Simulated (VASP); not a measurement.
# ZnGe3 (I4/mmm) in VASP: notebook

ZnGe3 is run at these levels: PBE; tasks: single point.

Everything below comes from runs of VASP 6.6.1. Logs are shortened: lines on timing, memory, paths and dates and some standing lists are left out, and cuts for length are marked.

## Step 1: The cell of the first run

It takes space group I4/mmm (No. 139, tetragonal). Conventional cell: a = 4.153 Å, b = 4.153 Å, c = 8.880 Å, α = 90.00°, β = 90.00°, γ = 90.00°. Zn (site symmetry 4/mmm) has 12 Ge at 2.94 to 3.04 Å within 3.9 Å. Within 3.9 Å of Ge (site symmetry 4/mmm) lie 4 Zn at 2.94 Å and 8 Ge at 3.04 Å. Ge (site symmetry -4m2) has 8 Ge at 2.94 to 3.04 Å and 4 Zn at 3.04 Å within 3.9 Å.

## Step 2: Single point, PBE (Mg replaced by Zn, lengths x 0.977, strained)

INCAR

```
SYSTEM = ZnGe3
PREC = Accurate ; ENCUT = 520
EDIFF = 1E-7 ; ISMEAR = 0
SIGMA = 0.1 ; LREAL = .FALSE.
LASPH = .TRUE. ; NELM = 100
ALGO = Normal ; ISIF = 2
LWAVE = .FALSE. ; LCHARG = .FALSE.
GGA = PE ; NBANDS = 35
```

KPOINTS

```
Automatic mesh
0
G
  14 14 14
  0 0 0
```

POSCAR

```
ZnGe3
1.0
   -2.0766002612      2.0766002612      4.4401547961
    2.0766002612     -2.0766002612      4.4401547961
    2.0766002612      2.0766002612     -4.4401547961
Zn Ge
1 3
Direct
    0.0000000000      0.0000000000      0.0000000000
    0.5000000000      0.5000000000      0.0000000000
    0.7500000000      0.2500000000      0.5000000000
    0.2500000000      0.7500000000      0.5000000000
```

Potentials or basis: VASP PAW PBE potentials, release 64 (Zn, Ge_d).

Launch:

```sh
$ cat potpaw_PBE.64/Zn/POTCAR potpaw_PBE.64/Ge_d/POTCAR > POTCAR
$ mpirun -np 1 vasp_std > vasp.out
```

OUTCAR:

```text
SYSTEM = ZnGe3
   PREC = Accurate
   ENCUT = 520
   EDIFF = 1E-7
   ISMEAR = 0
   LREAL = .FALSE.
   LASPH = .TRUE.
   NELM = 100
   ISIF = 2
   GGA = PE

 ion  position               nearest neighbor table
   1  0.000  0.000  0.000-   2 2.94   2 2.94   2 2.94   2 2.94
   2  0.500  0.500  0.000-   1 2.94   1 2.94   1 2.94   1 2.94
   3  0.750  0.250  0.500-
   4  0.250  0.750  0.500-

  LATTYP: Found a body centered tetragonal cell.
 ALAT       =     4.1532005224
 C/A-ratio  =     2.1381846468

  Lattice vectors:

 A1 = (  -2.0766002612,   2.0766002612,   4.4401547961)
 A2 = (   2.0766002612,  -2.0766002612,   4.4401547961)
 A3 = (   2.0766002612,   2.0766002612,  -4.4401547961)

Analysis of symmetry for initial positions (statically):
=====================================================================
 Subroutine PRICEL returns:
 Original cell was already a primitive cell.

 Routine SETGRP: Setting up the symmetry group for a
 body centered tetragonal supercell.

 Subroutine GETGRP returns: Found 16 space group operations
 (whereof 16 operations were pure point group operations)
 out of a pool of 16 trial point group operations.

The static configuration has the point symmetry D_4h.

Analysis of symmetry for dynamics (positions and initial velocities):
=====================================================================
 Subroutine PRICEL returns:
 Original cell was already a primitive cell.

 Routine SETGRP: Setting up the symmetry group for a
 body centered tetragonal supercell.

 Subroutine GETGRP returns: Found 16 space group operations
 (whereof 16 operations were pure point group operations)
 out of a pool of 16 trial point group operations.

The dynamic configuration has the point symmetry D_4h.

 Subroutine INISYM returns: Found 16 space group operations
 (whereof 16 operations are pure point group operations),
 and found     1 'primitive' translations

----------------------------------------------------------------------------------------

                                     Primitive cell

  volume of cell :      76.5886

  direct lattice vectors                    reciprocal lattice vectors
    -2.076600261  2.076600261  4.440154796     0.000000000  0.240778165  0.112608687
     2.076600261 -2.076600261  4.440154796     0.240778165  0.000000000  0.112608687
[... 88 lines left out ...]
   NELM   =    100;   NELMIN=  2; NELMDL= -5     # of ELM steps
   EDIFF  = 0.1E-06   stopping-criterion for ELM
   LREAL  =      F    real-space projection
   EDIFFG = 0.1E-05   stopping-criterion for IOM
   NSW    =      0    number of steps for IOM
   IBRION =     -1    ionic relax: 0-MD 1-quasi-New 2-CG
   NFREE  =      0    steps in history (QN), initial steepest desc. (CG)
   ISIF   =      2    stress and relaxation
   ISYM   =      2    0-nonsym 1-usesym 2-fastsym
   POTIM  = 0.5000    time-step for ionic-motion
   TEBEG  =    0.0;   TEEND  =   0.0 temperature during run
   PSTRESS=    0.0 pullay stress
   NELECT =      54.0000    total number of electrons
   NUPDOWN=      -1.0000    fix difference up-down
   EMIN   =  10.00;   EMAX   =-10.00  energy-range for DOS
   EFERMI =   0.00;   METHOD = LEGACY
   ISMEAR =     0;   SIGMA  =   0.10  broadening in eV -4-tet -1-fermi 0-gaus
   EFERMI_NEDOS =   21; number of points for ismear=-14 and -15
   IALGO  =     38    algorithm
   IMIX   =      4    mixing-type and parameters
     AMIX     =   0.40;   BMIX     =  1.00
     AMIX_MAG =   1.60;   BMIX_MAG =  1.00
  volume/ion in A,a.u.               =      19.15       129.21
  Fermi-wavevector in a.u.,A,eV,Ry     =   1.457085  2.753491 28.886470  2.123096
  Thomas-Fermi vector in A             =   2.573927
   LORBIT       =      0    0 simple, 1 ext, 2 COOP (PROOUT), +10 PAW based schemes
   GGA     = PE    functional components
   LHFCALC =     F    Hartree Fock is set to
   AEXX    =    0.0000 exact exchange contribution
   IVDW    =     0    specifies the selected vdW correction
   LEPSILON=     F    determine dielectric tensor
   LRPA    =     F    only Hartree local field effects (RPA)
 non-spin polarized calculation
 Gauss-broadening in eV      SIGMA  =   0.10
  energy-cutoff  :      520.00
  volume of cell :       76.59
 maximum number of plane-waves:      2088
   NGX = 19   NGY = 19   NGZ = 19

 number of electron      54.0000012 magnetization

 Free energy of the ion-electron system (eV)
  ---------------------------------------------------
  ext. energy  EPLUGINS =         0.00000000
  ---------------------------------------------------
  free energy    TOTEN  =       -13.55041430 eV

  energy without entropy =      -13.54215468  energy(sigma->0) =      -13.54628449

 E-fermi :   5.4271     XC(G=0): -11.0256

 val. band max:        5.4231178853   @ k =  -0.4286   0.4286   0.2857
 cond. band min:       5.4361779077   @ k =  -0.2857  -0.2857   0.0714
 fundamental gap:      0.0130600224
 Fermi energy:         5.4271089686

 k-point     1 :       0.0000    0.0000    0.0000
  band No.  band energies     occupation
      1     -19.3782      2.00000
      2     -19.3429      2.00000
      3     -19.3324      2.00000
      4     -19.3192      2.00000
      5     -19.3192      2.00000
      6     -19.3176      2.00000
[... 901 lines left out ...]
     34      10.9610      0.00000
     35      13.6002      0.00000

 [... further k-points ...]

------------------------ aborting loop because EDIFF is reached ----------------------------------------

  FORCE on cell =-STRESS in cart. coord.  units (eV):
  Direction    XX          YY          ZZ          XY          YZ          ZX
  --------------------------------------------------------------------------------------
  -------------------------------------------------------------------------------------
  Total       -0.8055434     -0.8055434     -0.5739688      0.0000000     -0.0000000      0.0000000
  in kB      -16.8513850    -16.8513850    -12.0070123      0.0000000     -0.0000000      0.0000000
  external PRESSURE =     -15.2365941 kB  Pullay stress =       0.0000000 kB

 VOLUME and BASIS-vectors are now :
 -----------------------------------------------------------------------------
  energy-cutoff  :      520.00
  volume of cell :       76.59
      direct lattice vectors                 reciprocal lattice vectors
    -2.076600261  2.076600261  4.440154796     0.000000000  0.240778165  0.112608687
     2.076600261 -2.076600261  4.440154796     0.240778165  0.000000000  0.112608687
     2.076600261  2.076600261 -4.440154796     0.240778165  0.240778165  0.000000000

 POSITION                                       TOTAL-FORCE (eV/Angst)
 -----------------------------------------------------------------------------------
      0.00000      0.00000      0.00000         0.000000      0.000000      0.000000
      0.00000      0.00000      4.44015         0.000000      0.000000      0.000000
     -0.00000      2.07660      2.22008        -0.000000     -0.000000      0.000000
      2.07660     -0.00000      2.22008         0.000000     -0.000000     -0.000000
 -----------------------------------------------------------------------------------
    total drift:                               -0.000000     -0.000000      0.000000

  FREE ENERGIE OF THE ION-ELECTRON SYSTEM (eV)
  ---------------------------------------------------
  free  energy   TOTEN  =       -13.5504142980 eV

  energy  without entropy=      -13.5421546837  energy(sigma->0) =      -13.54628449
```

Wall time 16 min (1 thread of Intel Xeon Platinum 8488C (Sapphire Rapids), shared host); peak memory 0.64 GiB.

Results:

| Property | Result |
| --- | --- |
| Free energy | -13.5504 eV |
| Pressure | -1.5 GPa |
| Band gap on the k mesh | zero (bands 27 and 28 overlap by 4.60 eV) |

Levels at points of the mesh, in eV from the Fermi level:
| k point | band 25 | band 26 | band 27 | band 28 | band 29 | band 30 |
| --- | --- | --- | --- | --- | --- | --- |
| (0.00, 0.00, 0.00) | -1.71 | -1.71 | -0.73 | -0.73 | -0.49 | 0.74 |
| (0.50, 0.00, 0.00) | -0.78 | -0.74 | -0.56 | -0.19 | 1.95 | 2.47 |
| (0.50, 0.50, 0.00) | -4.59 | -4.50 | -0.28 | 0.34 | 0.43 | 1.01 |
| (0.50, 0.50, 0.50) | -3.30 | -2.16 | 2.75 | 2.75 | 2.75 | 2.89 |

Caveat: the cell differs from its parent crystal (Mg replaced by Zn, lengths x 0.977, strained).

(Part 1 of 2 ends here.)

The gap in the log of VASP goes by the Fermi energy; the results here count the filled bands.